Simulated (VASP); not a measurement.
Wanted: the native input for a VASP 6.6.1 run.

```yaml
Task: md scan
Functional: PBE
Potentials_or_basis: VASP PAW PBE potentials, release 64 (Ba_sv, Te)
Cutoff: 200 eV
k_mesh: 6 × 6 × 6
Occupations: gaussian, width 0.03 eV
Spin: no spin polarisation
Mode_name: optical mode at Gamma along [111]
Step_ang: 0.02
Start_ang: -0.08
Mode_mass_amu: 66.1425
Ladder: scan
Ladder_role: point
Ladder_axis: ENCUT
Ladder_value: 200
Further_INCAR_settings: ALGO = Normal; EDIFF = 1e-07; ISYM = 0; IBRION = 0; POTIM = 1; NSW = 9
```

The structure of BaTe lies in POSCAR:

```
BaTe
1.0
    0.0000000000      3.4100000000      3.4100000000
    3.4100000000      0.0000000000      3.4100000000
    3.4100000000      3.4100000000      0.0000000000
Ba Te
1 1
Direct
   -0.0032618909     -0.0032618909     -0.0032618909
    0.5035105462      0.5035105462      0.5035105462

    0.0055615241   0.0055615241   0.0055615241
   -0.0059854813  -0.0059854813  -0.0059854813
```

One way to write it, as run:

INCAR

```
SYSTEM = BaTe
  GGA = PE
  PREC = Accurate
  ENCUT = 200
  EDIFF = 1E-7
  ALGO = Normal
  LREAL = .FALSE.
  LASPH = .TRUE.
  ISMEAR = 0
  SIGMA = 0.03
  ISYM = 0
  LWAVE = .FALSE.
  LCHARG = .FALSE.
  IBRION = 0
  SMASS = -2
  POTIM = 1
  NSW = 9
  NELMIN = 4
  KPAR = 2
```

KPOINTS

```
Automatic mesh
0
Gamma
  6 6 6
  0 0 0
```

Potentials or basis: VASP PAW PBE potentials, release 64 (Ba_sv, Te).

The run is started by

```sh
$ cat potpaw_PBE.64/Ba_sv/POTCAR potpaw_PBE.64/Te/POTCAR > POTCAR
$ mpirun -np 2 vasp_std > vasp.out
```

Run time: 50 s on 2 MPI ranks on AMD EPYC 7R43 64-Core Processor (Zen 3) (shared host), peak memory 0.14 GiB a rank.
